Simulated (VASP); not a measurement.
# LaMg in VASP: a series of runs, part 3 of 3

VASP 6.6.1. The steps go on from the part before.

### 4 Single point, r2SCAN

POSCAR reads:

```
LaMg
1.0
    5.6154730000      0.0000000000      0.0000000000
    0.0000000000      3.8014590000      0.0000000000
    0.0000000000      0.0000000000      5.7890110000
La Mg
2 2
Direct
    0.7500000000      0.0000000000      0.7931030000
    0.2500000000      0.0000000000      0.2068970000
    0.2500000000      0.5000000000      0.6932410000
    0.7500000000      0.5000000000      0.3067590000
```

INCAR.step1 reads:

```
SYSTEM = LaMg
ALGO = Normal
EDIFF = 1E-4
ENCUT = 520
GGA = PE
ISMEAR = -1
LASPH = .True.
LCHARG = .False.
LREAL = .False.
LWAVE = .True.
NBANDS = 21
NELM = 60
PREC = Accurate
SIGMA = 0.1
```

INCAR.step2 reads:

```
SYSTEM = LaMg
ALGO = Normal
EDIFF = 1E-6
ENCUT = 520
ISIF = 2
ISMEAR = -1
ISTART = 1
LASPH = .True.
LCHARG = .False.
LMIXTAU = .True.
LREAL = .False.
LWAVE = .False.
METAGGA = R2SCAN
NBANDS = 21
NELM = 60
PREC = Accurate
SIGMA = 0.1
```

KPOINTS reads:

```
k-points
0
Gamma
  5 7 5
  0 0 0
```

Potentials or basis: VASP PAW PBE potentials, release 64 (La, Mg).

Launch:

```sh
$ cat potpaw_PBE.64/La/POTCAR potpaw_PBE.64/Mg/POTCAR > POTCAR
$ cp INCAR.step1 INCAR
$ mpirun -np 1 vasp_std > vasp.out
$ cp INCAR.step2 INCAR
$ mpirun -np 1 vasp_std > vasp.out
```

OUTCAR:

```text
SYSTEM = LaMg
   EDIFF = 1E-6
   ENCUT = 520
   ISIF = 2
   ISMEAR = -1
   ISTART = 1
   LASPH = .True.
   LREAL = .False.
   METAGGA = R2SCAN
   NELM = 60
   PREC = Accurate

 ion  position               nearest neighbor table
   1  0.750  0.000  0.793-   4 3.40   4 3.40   3 3.44   3 3.44   3 3.44   3 3.44   4 3.53   4 3.53

   2  0.250  0.000  0.207-   3 3.40   3 3.40   4 3.44   4 3.44   4 3.44   4 3.44   3 3.53   3 3.53

   3  0.250  0.500  0.693-   2 3.40   2 3.40   1 3.44   1 3.44   1 3.44   1 3.44   2 3.53   2 3.53
                             4 3.59   4 3.59
   4  0.750  0.500  0.307-   1 3.40   1 3.40   2 3.44   2 3.44   2 3.44   2 3.44   1 3.53   1 3.53
                             3 3.59   3 3.59

  LATTYP: Found a simple orthorhombic cell.
 ALAT       =     3.8014590000
 B/A-ratio  =     1.4771888898
 C/A-ratio  =     1.5228392572

  Lattice vectors:

 A1 = (   0.0000000000,  -3.8014590000,   0.0000000000)
 A2 = (   5.6154730000,   0.0000000000,   0.0000000000)
 A3 = (   0.0000000000,   0.0000000000,   5.7890110000)

Analysis of symmetry for initial positions (statically):
=====================================================================
 Subroutine PRICEL returns:
 Original cell was already a primitive cell.

 Routine SETGRP: Setting up the symmetry group for a
 simple orthorhombic supercell.

 Subroutine GETGRP returns: Found  8 space group operations
 (whereof  4 operations were pure point group operations)
 out of a pool of  8 trial point group operations.

The static configuration has the point symmetry C_2h.
 The point group associated with its full space group is D_2h.

Analysis of symmetry for dynamics (positions and initial velocities):
=====================================================================
 Subroutine PRICEL returns:
 Original cell was already a primitive cell.

 Routine SETGRP: Setting up the symmetry group for a
 simple orthorhombic supercell.

 Subroutine GETGRP returns: Found  8 space group operations
 (whereof  4 operations were pure point group operations)
 out of a pool of  8 trial point group operations.

The dynamic configuration has the point symmetry C_2h.
 The point group associated with its full space group is D_2h.

 Subroutine INISYM returns: Found  8 space group operations
 (whereof  4 operations are pure point group operations),
 and found     1 'primitive' translations

----------------------------------------------------------------------------------------

                                     Primitive cell

  volume of cell :     123.5780

  direct lattice vectors                    reciprocal lattice vectors
     5.615473000  0.000000000  0.000000000     0.178079389  0.000000000  0.000000000
     0.000000000  3.801459000  0.000000000     0.000000000  0.263056895  0.000000000
     0.000000000  0.000000000  5.789011000     0.000000000  0.000000000  0.172741078

  length of vectors
     5.615473000  3.801459000  5.789011000     0.178079389  0.263056895  0.172741078

  position of ions in fractional coordinates (direct lattice)
     0.750000000  0.000000000  0.793103000
     0.250000000  0.000000000  0.206897000
     0.250000000  0.500000000  0.693241000
     0.750000000  0.500000000  0.306759000

  ion indices of the primitive-cell ions
   primitive index   ion index
                 1           1
                 2           2
                 3           3
                 4           4

----------------------------------------------------------------------------------------

 KPOINTS: k-points

[... 28 lines left out ...]
  0.200000  0.142857  0.000000      4.000000
  0.400000  0.142857  0.000000      4.000000
[... 16 lines left out ...]
  0.200000  0.428571  0.200000      8.000000
  0.400000  0.428571  0.200000      8.000000
 [... further k-points ...]
   k-points           NKPTS =     36   k-points in BZ     NKDIM =     36   number of bands    NBANDS=     21
   number of dos      NEDOS =    301   number of ions     NIONS =      4
   total plane-waves  NPLWV =  56448
   dimension x,y,z NGX =    42 NGY =   28 NGZ =   48
   dimension x,y,z NGXF=    84 NGYF=   56 NGZF=   96
   ions per type =               2   2
   NGX,Y,Z   is equivalent  to a cutoff of  12.43, 12.24, 13.78 a.u.
   NGXF,Y,Z  is equivalent  to a cutoff of  24.87, 24.49, 27.57 a.u.
 SYSTEM =  LaMg
   PREC   = accura    normal or accurate (medium, high low for compatibility)
   ISTART =      1    job   : 0-new  1-cont  2-samecut
   ICHARG =      0    charge: 1-file 2-atom 10-const
   ISPIN  =      1    spin polarized calculation?
   LNONCOLLINEAR =      F non collinear calculations
   LSORBIT =      F    spin-orbit coupling
   LASPH  =      T    aspherical Exc in radial PAW
   ENCUT  =  520.0 eV  38.22 Ry    6.18 a.u.  10.44  7.07 10.76*2*pi/ulx,y,z
   NELM   =     60;   NELMIN=  2; NELMDL=  0     # of ELM steps
   EDIFF  = 0.1E-05   stopping-criterion for ELM
   LREAL  =      F    real-space projection
   EDIFFG = 0.1E-04   stopping-criterion for IOM
   NSW    =      0    number of steps for IOM
   IBRION =     -1    ionic relax: 0-MD 1-quasi-New 2-CG
   NFREE  =      0    steps in history (QN), initial steepest desc. (CG)
   ISIF   =      2    stress and relaxation
   ISYM   =      2    0-nonsym 1-usesym 2-fastsym
   POTIM  = 0.5000    time-step for ionic-motion
   TEBEG  =    0.0;   TEEND  =   0.0 temperature during run
   PSTRESS=    0.0 pullay stress
   NELECT =      26.0000    total number of electrons
   NUPDOWN=      -1.0000    fix difference up-down
   EMIN   =  10.00;   EMAX   =-10.00  energy-range for DOS
   EFERMI =   0.00;   METHOD = LEGACY
   ISMEAR =    -1;   SIGMA  =   0.10  broadening in eV -4-tet -1-fermi 0-gaus
   EFERMI_NEDOS =   21; number of points for ismear=-14 and -15
   IALGO  =     38    algorithm
   IMIX   =      4    mixing-type and parameters
     AMIX     =   0.40;   BMIX     =  1.00
     AMIX_MAG =   1.60;   BMIX_MAG =  1.00
  volume/ion in A,a.u.               =      30.89       208.49
  Fermi-wavevector in a.u.,A,eV,Ry     =   0.973686  1.840000 12.899200  0.948064
  Thomas-Fermi vector in A             =   2.104085
   LORBIT       =      0    0 simple, 1 ext, 2 COOP (PROOUT), +10 PAW based schemes
   METAGGA = R2SCAN    functional components
   LHFCALC =     F    Hartree Fock is set to
   AEXX    =    0.0000 exact exchange contribution
   IVDW    =     0    specifies the selected vdW correction
   LEPSILON=     F    determine dielectric tensor
   LRPA    =     F    only Hartree local field effects (RPA)
 non-spin polarized calculation
  energy-cutoff  :      520.00
  volume of cell :      123.58
 maximum number of plane-waves:      3349
 NGX is ok and might be reduce to    42
   NGX = 21   NGY = 15   NGZ = 21

 number of electron      25.9999999 magnetization

 Free energy of the ion-electron system (eV)
  ---------------------------------------------------
  ext. energy  EPLUGINS =         0.00000000
  ---------------------------------------------------
  free energy    TOTEN  =       -68.32084112 eV

  energy without entropy =      -68.18402797  energy(sigma->0) =      -68.25243454

 E-fermi :   5.5947     XC(G=0):  -9.6520

 val. band max:        5.5936661776   @ k =   0.0000   0.2857   0.2000
 cond. band min:       5.5981631588   @ k =   0.4000   0.0000   0.0000
 fundamental gap:      0.0044969812
 Fermi energy:         5.5947332266

 k-point     1 :       0.0000    0.0000    0.0000
  band No.  band energies     occupation
      1     -28.5718      2.00000
      2     -28.4795      2.00000
      3     -12.1099      2.00000
      4     -12.0368      2.00000
      5     -11.6288      2.00000
      6     -11.5891      2.00000
[... 565 lines left out ...]
     20       7.5505      0.00000
     21       7.5964      0.00000

 [... further k-points ...]

------------------------ aborting loop because EDIFF is reached ----------------------------------------

  FORCE on cell =-STRESS in cart. coord.  units (eV):
  Direction    XX          YY          ZZ          XY          YZ          ZX
  --------------------------------------------------------------------------------------
  -------------------------------------------------------------------------------------
  Total        0.2048071      0.4462832      0.1666351      0.0000000      0.0000000      0.0000000
  in kB        2.6553055      5.7860221      2.1604099      0.0000000      0.0000000      0.0000000
  external PRESSURE =       3.5339125 kB  Pullay stress =       0.0000000 kB

 VOLUME and BASIS-vectors are now :
 -----------------------------------------------------------------------------
  energy-cutoff  :      520.00
  volume of cell :      123.58
      direct lattice vectors                 reciprocal lattice vectors
     5.615473000  0.000000000  0.000000000     0.178079389  0.000000000  0.000000000
     0.000000000  3.801459000  0.000000000     0.000000000  0.263056895  0.000000000
     0.000000000  0.000000000  5.789011000     0.000000000  0.000000000  0.172741078

 POSITION                                       TOTAL-FORCE (eV/Angst)
 -----------------------------------------------------------------------------------
      4.21160      0.00000      4.59128         0.000000      0.000000     -0.041262
      1.40387      0.00000      1.19773         0.000000      0.000000      0.041262
      1.40387      1.90073      4.01318         0.000000     -0.000000      0.040432
      4.21160      1.90073      1.77583        -0.000000      0.000000     -0.040432
 -----------------------------------------------------------------------------------
    total drift:                                0.000000     -0.000000     -0.000000

  FREE ENERGIE OF THE ION-ELECTRON SYSTEM (eV)
  ---------------------------------------------------
  free  energy   TOTEN  =       -68.3208411179 eV

  energy  without entropy=      -68.1840279700  energy(sigma->0) =      -68.25243454
```

It took 3.1 min on 1 thread of Intel Xeon 6975P-C (Granite Rapids), shared host; peak memory 0.31 GiB.

What came out:

| Quantity | Value |
| --- | --- |
| Free energy | -68.3208 eV |
| Pressure | 0.4 GPa |
| Largest force | 0.041 eV/Å |
| Band gap on the k mesh | zero (bands 13 and 14 overlap by 0.80 eV) |

Forces on the atoms (eV/Å):
```
La   0.000  0.000 -0.041
La   0.000  0.000  0.041
Mg   0.000  0.000  0.040
Mg   0.000  0.000 -0.040
```

Caveat: the PAW data sets were made with another functional, which shifts forces and pressure a little; spin-orbit coupling is left out, which moves the levels of the heavy elements.

### 5 Overview

```tsv
cell	gap on the mesh (eV)	pressure (GPa)	largest force (eV/Å)
as given, atomic positions A	none	0.3	0.68
as given, atomic positions B	none	0.3	0.37
as given, atomic positions C	none	0.4	0.04
```

Alike in all rows: task single point; level r2SCAN; potentials or basis VASP PAW PBE potentials, release 64 (La, Mg); no spin polarisation; k mesh 5 × 7 × 5; cutoff (eV) 520; smearing fermi-dirac 0.1 eV.

Caveats: the PAW data sets were made with another functional, which shifts forces and pressure a little; spin-orbit coupling is left out, which moves the levels of the heavy elements.

Absolute energies hang on the potentials; compare differences alone.

The gap in the log of VASP goes by the Fermi energy; the results here count the filled bands.